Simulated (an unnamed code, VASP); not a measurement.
# SbPd: VASP beside the unnamed code, part 2 of 2

Aim: how closely do two programs agree when they are given the same cell, functional and k mesh?

VASP 6.6.1 and the unnamed code.

So far: The structure; VASP: relaxation of cell and atoms, r2SCAN with rVV10.

## (3) the unnamed code: relaxation of cell and atoms, r2SCAN with rVV10

Level of this step: the unnamed code beside VASP: Kohn-Sham DFT, plane waves, r2SCAN with rVV10 (unnamed code).

The unnamed code runs on its default PAW (the set named soft_2) files.

The same cell, functional, mesh and smearing now go to the unnamed code, which takes its cutoff from its data sets.

Contents of input.yaml:

```yaml
crystal:
  lattice:
    - [4.1156521292, 0.0, 0.0]
    - [-2.0578260646, 3.564259297, 0.0]
    - [0.0, 0.0, 5.646360036]
  atoms:
    - { symbol: Sb, position: [0.6666666667, 0.3333333333, 0.75] }
    - { symbol: Sb, position: [0.3333333333, 0.6666666667, 0.25] }
    - { symbol: Pd, position: [0.0, 0.0, 0.5] }
    - { symbol: Pd, position: [0.0, 0.0, 0.0] }
hamiltonian:
  xc: r2scan
  pseudopotentials: { kind: paw }
  dispersion: rvv10
kpoints:
  mp_grid: { grid: [12, 12, 6] }
scf:
  occupations: { method: methfessel_paxton, width: 0.15 }
relax:
  f_tol: 0.01
  max_steps: 60
  cell: { stress_tol: 0.05 }
output:
  forces: true
  stress: true
```

Launch:

```console
dft run input.yaml --threads 4 --pin off --max-ram 9216MiB --backend cpu --events-out ev --progress --plain --runs-dir out
```

Numbers of over 12 decimals in the logs are rounded to 6 here.

Log:

```text
Engine: dft, aarch64-unknown-linux-gnu
Pseudopotentials: kind: paw
Pseudopotential: Sb, paw, valence charge 15, recommended cutoff 500 eV (meta_gga), Sb.paw
Pseudopotential: Pd, paw, valence charge 18, recommended cutoff 500 eV (meta_gga), Pd.paw
Functional definition: r2SCAN+rVV10
  parameter k0 = 0.174
  parameter k1 = 0.065
  parameter a1 = 4.9479
  exchange = r2scan_x(k0 = k0, k1 = k1, a1 = a1)
  correlation = r2scan_c + rvv10(11.95, 0.0093)
Crystal: 4 atoms, lattice volume = 82.828 Å³
Basis set: ecut = 500 eV, 2091 PW (Γ), exchange–correlation on 144×144×192 points (64 copies of the dense FFT grid, shifted against one another)
Bands: 40, of which v1, the nominal top of the filled ones, is band 33 counted from 1 (32 counted from 0)
Symmetry: 24 space group operations
Space group: P63/mmc (ITA 194), of the structure as read, at distance tolerance 4.4e-5 Å
k-points: 76 of 864
Non-local potential: Sb, projectors of the file, l = 0: 2, l = 1: 2, l = 2: 2, l = 3: 2
Non-local potential: Pd, projectors of the file, l = 0: 2, l = 1: 2, l = 2: 2, l = 3: 1
PAW form: soft (Blöchl's): semilocal exchange-correlation on the pseudo side does not see the compensation charge
rVV10 density: all electrons in the spheres
PAW frozen core: Sb, regenerated for the run's functional (the file was generated under x = pbe(κ = 0.804, μ = 0.219515), c = pbe(β = 0.066725))
PAW frozen core: Pd, regenerated for the run's functional (the file was generated under x = pbe(κ = 0.804, μ = 0.219515), c = pbe(β = 0.066725))
PAW one-centre angular grid: Sb, 590 points (default); XC on 160 Gauss nodes
PAW one-centre angular grid: Pd, 590 points (default); XC on 160 Gauss nodes
Initial density: superposition of atomic densities (neutral atoms: chi_scale 0, normalization atom), corrected by the library's trained network
Initial wavefunctions: pseudopotential atomic-orbital guess
Functional: x = r2scan, c = r2scan + rvv10(b = 11.95, C = 0.0093); τ floored in thin density (d = 2e-4 eV/Å³)
SCF iter   1: F=—  HF=-26964.227303 eV  |F-HF|=—  |Δ(HF+E_count)|=         —  Δρ=9.61e-3  dr2=4.53e-2  dr2_τ=2.24e-2  ethr=1.77e-3  ⟨swp⟩=6.7  Hψ=12285  notcnv=0  defer=4
preconditioner: auto → LDOS  [metal: Δε(μ)=0.036 eV  Ē_g=8.877 eV  σ=0.150 eV  W_gap=0.20  n_scr=22 (ndim 8)  ℏωp=22.3 eV  f_vac=0.014  D(μ)=1.86/eV (n_scr^D=8)  β→1.0]
SCF iter   2: F=—  HF=-26964.262328 eV  |F-HF|=—  |Δ(HF+E_count)|=   3.50e-2  S|Δr|=    0.00e0  Δρ=2.65e-3  dr2=4.76e-3  dr2_τ=1.07e-3  ethr=6.86e-5  ⟨swp⟩=2.0  Hψ=4658  notcnv=0  defer=9
SCF iter   3: F=—  HF=-26964.262221 eV  |F-HF|=—  |Δ(HF+E_count)|=   1.07e-4  S|Δr|=    0.00e0  Δρ=1.18e-3  dr2=9.93e-4  dr2_τ=1.04e-4  ethr=7.21e-6  ⟨swp⟩=2.0  Hψ=5276  notcnv=0  defer=9
SCF iter   4: F=—  HF=-26964.262000 eV  |F-HF|=—  |Δ(HF+E_count)|=   2.21e-4  S|Δr|=    0.00e0  Δρ=1.63e-4  dr2=1.94e-5  dr2_τ=2.96e-6  ethr=1.51e-6  ⟨swp⟩=2.2  Hψ=4087  notcnv=0  defer=9
SCF iter   5: F=—  HF=-26964.262006 eV  |F-HF|=—  |Δ(HF+E_count)|=   6.22e-6  S|Δr|=    0.00e0  Δρ=5.17e-5  dr2=2.24e-6  dr2_τ=6.55e-8  ethr=2.93e-8  ⟨swp⟩=2.2  Hψ=4389  notcnv=0  defer=9
SCF iter   6: F=-26964.262006 eV  HF=-26964.262006 eV  |F-HF|=6.52e-9  |Δ(HF+E_count)|=   2.15e-7  S|Δr|=    0.00e0  Δρ=8.39e-6  dr2=3.95e-8  dr2_τ=1.16e-9  ethr=1.52e-10  ⟨swp⟩=4.0  Hψ=12769  notcnv=0
SCF 1 converged in 6 iterations: F = -26964.262006 eV  dr2 = 3.95e-8
  greatest PAW one-centre occupation: 1.003 electrons in one spin orbital (limit 2), on the Pd atom at site 3 (counted from 0), in its partial waves of l = 0
relax step   1: F+E_penalty+E_count = -26964.26200605 eV  Δ(F+E_penalty+E_count) = +0.000e0 eV  max|allowed force component| = 5.551e-17 eV/Å  Δτ_max = 0.0000 Å  P = -2.102 GPa  Ω = 82.828 Å³  (6 SCF iters, dr2 threshold 1.00e-7 eV, accepted)
[...]
relax step   2: F+E_penalty+E_count = -26964.25013769 eV  Δ(F+E_penalty+E_count) = +1.187e-2 eV  max|allowed force component| = 1.110e-16 eV/Å  Δτ_max = 0.0000 Å  P = +3.606 GPa  Ω = 79.142 Å³  energy of the carried Pulay correction = +2.435e-3 eV  (6 SCF iters, dr2 threshold 4.00e-7 eV, rejected (line search))
[...]
relax step   3: F+E_penalty+E_count = -26964.27280747 eV  Δ(F+E_penalty+E_count) = -1.080e-2 eV  max|allowed force component| = 5.551e-17 eV/Å  Δτ_max = 0.0000 Å  P = -0.125 GPa  Ω = 81.431 Å³  energy of the carried Pulay correction = +9.101e-4 eV  (8 SCF iters, accepted)
[...]
relax step   4: F+E_penalty+E_count = -26964.27289470 eV  Δ(F+E_penalty+E_count) = -8.723e-5 eV  max|allowed force component| = 9.252e-17 eV/Å  Δτ_max = 0.0000 Å  P = -0.001 GPa  Ω = 81.348 Å³  energy of the carried Pulay correction = +9.646e-4 eV  (4 SCF iters, dr2 threshold 4.08e-8 eV, accepted)
[...]
relax step   5: F+E_penalty+E_count = -26964.27198217 eV  Δ(F+E_penalty+E_count) = +9.125e-4 eV  max|allowed force component| = 7.401e-17 eV/Å  Δτ_max = 0.0000 Å  P = -0.009 GPa  Ω = 81.348 Å³  stress off target by 9.00e-3 GPa  SCF on the basis re-selected at this cell (its energy is not comparable with the rows above)  (6 SCF iters)
basis re-selected at this cell: Δ(F+E_penalty+E_count) = +9.125e-4 eV, ΔP = -0.008 GPa vs the last step (what re-selecting the basis moved, of the pressure what is left beyond the Pulay correction that the steps carried, after the strain that the cell walked since its last selection, with what the two solves' SCF thresholds leave and, on support functions, any second-order correction that the steps lacked; it is no m [...]
SCF converged after 6 iterations
Stability not checked: this state was not tested for a lower state beside it, because cold or Methfessel-Paxton smearing, or corrected tetrahedra, fill the levels in a way that the test cannot read (fill_not_monotonic; see scf.lower_state_search)
Free energy (F): -26964.271982 eV
Harris-Foulkes:  -26964.271982 eV  (|F-HF|=3.64e-12)
Internal energy: -26964.272386 eV  (E = F + TS)
E sigma→0 (E₀):  -26964.272083 eV
Entropy (-TS):   0.000404 eV (0.101 meV/atom)
Fermi energy:    15.067293 eV
--- Per-component energies (eV) ---
  E_band       = -718.929407
  E_kinetic    = 1446.586321
  E_local      = -7344.394279  (includes V_loc(G=0)·N_el)
  E_nonlocal   = 1162.786310
  E_hartree    = 3177.419276
  E_xc         = -569.653276
  E_vxc        = -672.723678  (∫ρ·V_xc dr)
  E_paw        = -16751.359710  (= ΣΔE_a)
  E_vpaw       = -1714.762299  (= ΣTr[D̂ρ^β])
  E_aug_tail   = 0.000139  (compensation charges beyond the density's cutoff)
  E_vtau       = 48.739680  (kinetic-family band-sum trace: ∫τ·v_τ [+ j·A + Jᵃ·Aᵃ] dr)
  E_ewald      = -8085.765067
  E_core_change = 0.107901  (= ΣΔE_core)
  E_smearing   = 0.000404  (= −TS)
  E_closure    = -0.000000  (closes the sum)
  Σ components = -26964.271982   (vs F -26964.271982, Δ=0.00e0)
--- Forces (eV/Å), atoms counted from 1 ---
  atom   1  Sb    -0.00000000     0.00000000     0.00000000
  atom   2  Sb    -0.00000000    -0.00000000     0.00000000
  atom   3  Pd    -0.00000000    -0.00000000     0.00000000
  atom   4  Pd     0.00000000    -0.00000000    -0.00000000
  max |Σ_I F_I| component: 1.85e-17 eV/Å
--- Stress (GPa, compression-positive) ---
       -0.008999       0.000000       0.000000
       -0.000000      -0.008999       0.000000
        0.000000       0.000000      -0.007877
  P = ⅓ Tr σ = -0.0086 GPa (-0.086 kbar)
--- Relaxed structure (4 steps of the walk, 3 accepted, 1 SCFs on fresh bases) ---
  F+E_penalty+E_count = -26964.27198217 eV   max|allowed force component| = 7.401e-17 eV/Å   (the final SCF, on the basis selected at the relaxed cell)
  cell:  # Å, volume = 81.3484 Å³
    - [4.089501, 0, 0.0]
    - [-2.044751, 3.541612, 0.0]
    - [0.0, 0.0, 5.616651]
  atoms:
    - { symbol: Sb, position: [0.666667, 0.333333, 0.75] }
    - { symbol: Sb, position: [0.333333, 0.666667, 0.25] }
    - { symbol: Pd, position: [0, 0, 0.5] }
    - { symbol: Pd, position: [0, 0, 0.0] }
```

The job ended after 42 s (4 threads of Arm Neoverse V1, shared host; peak memory 0.9 GiB; 2.7 min of CPU time).

## (4) Comparison

Known differences besides the PAW data sets themselves: VASP keeps PBE cores, the unnamed code makes them for the functional; both relaxations stop at a tolerance, which leaves soft axes loose, and VASP keeps its plane-wave basis; the data sets hold 66 valence electrons in the unnamed code (default PAW (the set named soft_2) files) and 30 in VASP; the cutoff is 500 eV in the unnamed code and 450 eV in VASP; the unnamed code adds a Pulay correction to the stress that steers its cell, VASP none. Total energies have different zeros and are not compared.

Compared:

```csv
quantity,unnamed code,VASP,difference
volume (Å³),81.35,81.63,-0.35 %
"edge a after relaxation, in the typed setting (Å)",4.090,4.094,-0.10 %
"edge c after relaxation, in the typed setting (Å)",5.617,5.624,-0.14 %
```

The walks stopped with -0.01 GPa left in the unnamed code and -0.02 GPa in VASP; each walk ends within a tolerance, so the volume difference is uncertain by about these residues over the bulk modulus, most in soft cells.

## (5) What came out

```
difference in volume (relaxation of cell and atoms, r2SCAN with rVV10) : -0.35 %
```

**Reading.** The difference in volume is -0.35 % (relaxation of cell and atoms, r2SCAN with rVV10), within the 1.2 % picked in this series as the mark of a large difference, as far as the stopping tolerances let one tell. How closely two codes agree says nothing of how well the functional describes the real material.

[Lines on the potential files, build, host, timing and source positions are cut from VASP's logs without a mark.]

[Logs are printed without paths, hosts, clocks, repeated set-up lines and the standing remarks that a program may print on its own settings, such as how far it seeks lower states.]

[Hosts, paths, dates, database ids (printed as entryN), source tags and the programs' standing remarks are cut or masked in the printed files.]
